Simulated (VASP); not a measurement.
# ThGeO4 (I4_1/amd) in VASP: relaxation of shape and atoms at fixed volume with PBEsol

Aim: the relaxation of shape and atoms at fixed volume of ThGeO4 with PBEsol.

Everything below comes from runs of VASP 6.6.1. Logs are shortened: lines on timing, memory, paths and dates and some standing lists are left out, and cuts for length are marked.

## 1. The cell of the first run

Symmetry: I4_1/amd, No. 141, tetragonal system. Conventional cell: a = 7.158 Å, b = 7.158 Å, c = 6.476 Å, α = 90.00°, β = 90.00°, γ = 90.00°. Th (site symmetry -4m2) has 8 O at 2.31 to 2.46 Å within 3.1 Å. Within 2.3 Å of Ge (site symmetry -4m2) lie 4 O at 1.75 Å. Within 2.5 Å of O (site symmetry m) lie 1 Ge at 1.75 Å and 2 Th at 2.31 to 2.46 Å.

## 2. Relaxation of shape and atoms at fixed volume, PBEsol (13.82 Å³/atom)

Contents of INCAR:

```
SYSTEM = ThGeO4
PREC     = Accurate       ! precision mode
ENCUT    = 600            ! plane-wave cutoff, eV
EDIFF    = 1E-6           ! SCF threshold, eV
ISMEAR   = 0              ! smearing method
SIGMA    = 0.02           ! smearing width, eV
LREAL    = .FALSE.        ! projectors in reciprocal space
LASPH    = .TRUE.         ! aspherical terms in the spheres
NELM     = 100            ! most SCF steps
ALGO     = Normal         ! electronic algorithm
ISIF     = 4              ! what is computed and relaxed
LWAVE    = .FALSE.        ! write WAVECAR
LCHARG   = .FALSE.        ! write CHGCAR
GGA      = PS             ! functional
IBRION   = 2              ! ionic algorithm
NSW      = 50             ! ionic steps
EDIFFG   = -0.01          ! ionic threshold
```

Contents of KPOINTS:

```
regular mesh
0
G
  6 6 6
  0 0 0
```

Contents of POSCAR:

```
ThGeO4
1.0
   -3.5788705361      3.5788705361      3.2378596794
    3.5788705361     -3.5788705361      3.2378596794
    3.5788705361      3.5788705361     -3.2378596794
Th Ge O
2 2 8
Direct
    0.0000000000      0.0000000000      0.0000000000
    0.7500000000      0.2500000000      0.5000000000
    0.5000000000      0.5000000000      0.0000000000
    0.2500000000      0.7500000000      0.5000000000
    0.5046818837      0.3213596229      0.1833222609
    0.0713596229      0.3880373620      0.3166777391
    0.1380373620      0.3213596229      0.8166777391
    0.0713596229      0.7546818837      0.6833222609
    0.2453181163      0.9286403771      0.3166777391
    0.6786403771      0.4953181163      0.8166777391
    0.6119626380      0.9286403771      0.6833222609
    0.6786403771      0.8619626380      0.1833222609
```

Potentials or basis: VASP PAW PBE potentials, release 64 (Th, Ge_d, O).

Command:

```sh
> cat potpaw_PBE.64/Th/POTCAR potpaw_PBE.64/Ge_d/POTCAR potpaw_PBE.64/O/POTCAR > POTCAR
> mpirun -np 1 vasp_std > vasp.out
```

OUTCAR:

```text
SYSTEM = ThGeO4
   PREC = Accurate
   ENCUT = 600
   EDIFF = 1E-6
   ISMEAR = 0
   LREAL = .FALSE.
   LASPH = .TRUE.
   NELM = 100
   ISIF = 4
   GGA = PS
   IBRION = 2
   NSW = 50
   EDIFFG = -0.01

 ion  position               nearest neighbor table
   1  0.000  0.000  0.000-   6 2.31  11 2.31   9 2.31   8 2.31   5 2.46  10 2.46  12 2.46   7 2.46
                             3 3.24   3 3.24
   2  0.750  0.250  0.500-   7 2.31  12 2.31  10 2.31   5 2.31   8 2.46   9 2.46   6 2.46  11 2.46
                             4 3.24   4 3.24
   3  0.500  0.500  0.000-   5 1.75  10 1.75   7 1.75  12 1.75   1 3.24   1 3.24
   4  0.250  0.750  0.500-   8 1.75   9 1.75   6 1.75  11 1.75   2 3.24   2 3.24
   5  0.505  0.321  0.183-   3 1.75   2 2.31   1 2.46
   6  0.071  0.388  0.317-   4 1.75   1 2.31   2 2.46
   7  0.138  0.321  0.817-   3 1.75   2 2.31   1 2.46
   8  0.071  0.755  0.683-   4 1.75   1 2.31   2 2.46
   9  0.245  0.929  0.317-   4 1.75   1 2.31   2 2.46
  10  0.679  0.495  0.817-   3 1.75   2 2.31   1 2.46
  11  0.612  0.929  0.683-   4 1.75   1 2.31   2 2.46
  12  0.679  0.862  0.183-   3 1.75   2 2.31   1 2.46

  LATTYP: Found a body centered tetragonal cell.
 ALAT       =     7.1577410722
 C/A-ratio  =     0.9047155092

  Lattice vectors:

 A1 = (  -3.5788705361,   3.5788705361,   3.2378596794)
 A2 = (   3.5788705361,  -3.5788705361,   3.2378596794)
 A3 = (   3.5788705361,   3.5788705361,  -3.2378596794)

Analysis of symmetry for initial positions (statically):
=====================================================================
 Subroutine PRICEL returns:
 Original cell was already a primitive cell.

 Routine SETGRP: Setting up the symmetry group for a
 body centered tetragonal supercell.

 Subroutine GETGRP returns: Found 16 space group operations
 (whereof  8 operations were pure point group operations)
 out of a pool of 16 trial point group operations.

The static configuration has the point symmetry D_2d.
 The point group associated with its full space group is D_4h.

Analysis of symmetry for dynamics (positions and initial velocities):
=====================================================================
 Subroutine PRICEL returns:
 Original cell was already a primitive cell.

 Routine SETGRP: Setting up the symmetry group for a
 body centered tetragonal supercell.

 Subroutine GETGRP returns: Found 16 space group operations
 (whereof  8 operations were pure point group operations)
 out of a pool of 16 trial point group operations.

The dynamic configuration has the point symmetry D_2d.
 The point group associated with its full space group is D_4h.

 Subroutine INISYM returns: Found 16 space group operations
[... 123 lines left out ...]
   ISIF   =      4    stress and relaxation
   ISYM   =      2    0-nonsym 1-usesym 2-fastsym
   POTIM  = 0.5000    time-step for ionic-motion
   TEBEG  =    0.0;   TEEND  =   0.0 temperature during run
   PSTRESS=    0.0 pullay stress
   NELECT =     100.0000    total number of electrons
   NUPDOWN=      -1.0000    fix difference up-down
   EMIN   =  10.00;   EMAX   =-10.00  energy-range for DOS
   EFERMI =   0.00;   METHOD = LEGACY
   ISMEAR =     0;   SIGMA  =   0.02  broadening in eV -4-tet -1-fermi 0-gaus
   EFERMI_NEDOS =   21; number of points for ismear=-14 and -15
   IALGO  =     38    algorithm
   IMIX   =      4    mixing-type and parameters
     AMIX     =   0.40;   BMIX     =  1.00
     AMIX_MAG =   1.60;   BMIX_MAG =  1.00
  volume/ion in A,a.u.               =      13.82        93.29
  Fermi-wavevector in a.u.,A,eV,Ry     =   1.382945  2.613387 26.021635  1.912536
  Thomas-Fermi vector in A             =   2.507589
   LORBIT       =      0    0 simple, 1 ext, 2 COOP (PROOUT), +10 PAW based schemes
   GGA     = PS    functional components
   LHFCALC =     F    Hartree Fock is set to
   AEXX    =    0.0000 exact exchange contribution
   IVDW    =     0    specifies the selected vdW correction
   LEPSILON=     F    determine dielectric tensor
   LRPA    =     F    only Hartree local field effects (RPA)
 conjugate gradient relaxation of ions
 non-spin polarized calculation
 Gauss-broadening in eV      SIGMA  =   0.02
  energy-cutoff  :      600.00
  volume of cell :      165.89
 maximum number of plane-waves:      5557
   NGX = 23   NGY = 23   NGZ = 23

--------------------------------------- Ionic step        1  -------------------------------------------

 number of electron     100.0000000 magnetization

 number of electron      99.9999991 magnetization

 Free energy of the ion-electron system (eV)
  ---------------------------------------------------
  ext. energy  EPLUGINS =         0.00000000
  ---------------------------------------------------
  free energy    TOTEN  =      -101.72539379 eV

  energy without entropy =     -101.72539379  energy(sigma->0) =     -101.72539379

------------------------ aborting loop because EDIFF is reached ----------------------------------------

  FORCE on cell =-STRESS in cart. coord.  units (eV):
  Direction    XX          YY          ZZ          XY          YZ          ZX
  --------------------------------------------------------------------------------------
  -------------------------------------------------------------------------------------
  Total        5.6400115      5.6400115      6.3042149      0.0000000     -0.0000000      0.0000000
  in kB       54.4729108     54.4729108     60.8879851      0.0000000     -0.0000000      0.0000000
  external PRESSURE =      56.6112689 kB  Pullay stress =       0.0000000 kB
[... 171 lines left out ...]
--------------------------------------- Ionic step        5  -------------------------------------------

 number of electron      99.9999987 magnetization

 Free energy of the ion-electron system (eV)
  ---------------------------------------------------
  ext. energy  EPLUGINS =         0.00000000
  ---------------------------------------------------
  free energy    TOTEN  =      -101.72717235 eV

  energy without entropy =     -101.72717235  energy(sigma->0) =     -101.72717235

 E-fermi :   3.1668     XC(G=0): -10.7886

 val. band max:        3.0243339975   @ k =   0.5000   0.5000   0.5000
 cond. band min:       7.0228118263   @ k =   0.0000   0.0000   0.0000
 fundamental gap:      3.9984778288
 Fermi energy:         3.1668277450

 k-point     1 :       0.0000    0.0000    0.0000
  band No.  band energies     occupation
      1     -33.2952      2.00000
      2     -33.2114      2.00000
      3     -20.2124      2.00000
      4     -20.2124      2.00000
      5     -20.2101      2.00000
      6     -20.2101      2.00000
[... 1501 lines left out ...]
     59       9.3169      0.00000
     60       9.3325      0.00000

 [... further k-points ...]
[... 5 lines left out ...]
  --------------------------------------------------------------------------------------
  -------------------------------------------------------------------------------------
  Total        5.7009604      5.7009604      5.5575857      0.0000000      0.0000000      0.0000000
  in kB       55.0615733     55.0615733     53.6768175      0.0000000      0.0000000      0.0000000
  external PRESSURE =      54.5999880 kB  Pullay stress =       0.0000000 kB
[... 27 lines left out ...]
  FREE ENERGIE OF THE ION-ELECTRON SYSTEM (eV)
  ---------------------------------------------------
  free  energy   TOTEN  =      -101.7271723472 eV

  energy  without entropy=     -101.7271723472  energy(sigma->0) =     -101.72717235

 reached required accuracy - stopping structural energy minimisation
```

CONTCAR:

```text
ThGeO4
   1.00000000000000
    -3.5745884160566797    3.5745884160566797    3.2456218085370496
     3.5745884160566797   -3.5745884160566797    3.2456218085370496
     3.5745884160566797    3.5745884160566797   -3.2456218085370496
  Th              Ge              O
     2     2     8
Direct
     0.0000000000000000    0.0000000000000000    0.0000000000000000
     0.7500000000000000    0.2500000000000000    0.5000000000000000
     0.5000000000000000    0.5000000000000000    0.0000000000000000
     0.2500000000000000    0.7500000000000000    0.5000000000000000
     0.5055460706856979    0.3217502906588018    0.1837957801268908
     0.0717502906588018    0.3879545105319110    0.3162042198731092
     0.1379545105319110    0.3217502906588018    0.8162042198731093
     0.0717502906588018    0.7555460706856979    0.6837957801268907
     0.2444539293143022    0.9282497093411982    0.3162042198731092
     0.6782497093411982    0.4944539293143022    0.8162042198731093
     0.6120454894680891    0.9282497093411982    0.6837957801268907
     0.6782497093411982    0.8620454894680890    0.1837957801268908

  0.00000000E+00  0.00000000E+00  0.00000000E+00
  0.00000000E+00  0.00000000E+00  0.00000000E+00
  0.00000000E+00  0.00000000E+00  0.00000000E+00
  0.00000000E+00  0.00000000E+00  0.00000000E+00
  0.00000000E+00  0.00000000E+00  0.00000000E+00
  0.00000000E+00  0.00000000E+00  0.00000000E+00
  0.00000000E+00  0.00000000E+00  0.00000000E+00
  0.00000000E+00  0.00000000E+00  0.00000000E+00
  0.00000000E+00  0.00000000E+00  0.00000000E+00
  0.00000000E+00  0.00000000E+00  0.00000000E+00
  0.00000000E+00  0.00000000E+00  0.00000000E+00
  0.00000000E+00  0.00000000E+00  0.00000000E+00
```

It took 19 min on 1 thread of Intel Xeon Platinum 8375C at 2.90GHz (Ice Lake), shared host; peak memory 0.55 GiB.

Results:

| Property | Result |
| --- | --- |
| Free energy | -101.7272 eV |
| Energy gained by relaxing | 0.1 meV/atom |
| Ionic steps | 5 |
| Pressure after relaxing | 5.5 GPa |
| Largest force after relaxing | 0.010 eV/Å |
| Band gap on the k mesh | 4.00 eV (least direct gap 4.20 eV) |

Forces on the atoms (eV/Å):
```
Th   0.000  0.000  0.000
Th   0.000  0.000  0.000
Ge   0.000  0.000  0.000
Ge   0.000  0.000  0.000
O    0.000  0.009  0.004
O   -0.009  0.000  0.004
O    0.000 -0.009  0.004
O    0.009  0.000  0.004
O    0.000 -0.009 -0.004
O   -0.009  0.000 -0.004
O    0.000  0.009 -0.004
O    0.009  0.000 -0.004
```

The path:
| step | energy change (eV) | largest force (eV/Å) | pressure (GPa) | volume (Å³) |
| --- | --- | --- | --- | --- |
| 1 | 0.0000 | 0.0782 | 5.66 | 165.89 |
| 2 | -0.0010 | 0.0809 | 5.40 | 165.89 |
| 3 | -0.0012 | 0.0451 | 5.48 | 165.89 |
| 4 | -0.0017 | 0.0174 | 5.46 | 165.89 |
| 5 | -0.0018 | 0.0098 | 5.46 | 165.89 |

Final structure:
```yaml
crystal:
  lattice:
    - [-3.57459, 3.57459, 3.24562]
    - [3.57459, -3.57459, 3.24562]
    - [3.57459, 3.57459, -3.24562]
  atoms:
    - { symbol: Th, position: [0.00000, 0.00000, 0.00000] }
    - { symbol: Th, position: [0.75000, 0.25000, 0.50000] }
    - { symbol: Ge, position: [0.50000, 0.50000, 0.00000] }
    - { symbol: Ge, position: [0.25000, 0.75000, 0.50000] }
    - { symbol: O, position: [0.50555, 0.32175, 0.18380] }
    - { symbol: O, position: [0.07175, 0.38795, 0.31620] }
    - { symbol: O, position: [0.13795, 0.32175, 0.81620] }
    - { symbol: O, position: [0.07175, 0.75555, 0.68380] }
    - { symbol: O, position: [0.24445, 0.92825, 0.31620] }
    - { symbol: O, position: [0.67825, 0.49445, 0.81620] }
    - { symbol: O, position: [0.61205, 0.92825, 0.68380] }
    - { symbol: O, position: [0.67825, 0.86205, 0.18380] }
```

Levels at points of the mesh, in eV from the valence-band top:
```
           k point  band 46  band 47  band 48  band 49  band 50  band 51  band 52  band 53  band 54  band 55
(0.00, 0.00, 0.00)    -0.69    -0.50    -0.33    -0.20    -0.20     4.00     5.61     5.65     5.81     6.02
(0.50, 0.00, 0.00)    -0.93    -0.78    -0.70    -0.50    -0.06     5.03     5.34     5.71     5.81     5.85
(0.50, 0.50, 0.00)    -1.00    -0.87    -0.87    -0.71    -0.71     5.24     5.24     5.81     5.81     5.87
(0.50, 0.50, 0.50)    -1.11    -0.99    -0.99     0.00     0.00     5.26     5.26     5.53     5.53     5.87
```

Caveat: the PAW data sets were made with another functional, which shifts forces and pressure a little; spin-orbit coupling is left out, which moves the levels of the heavy elements. A k mesh can miss the band edges.
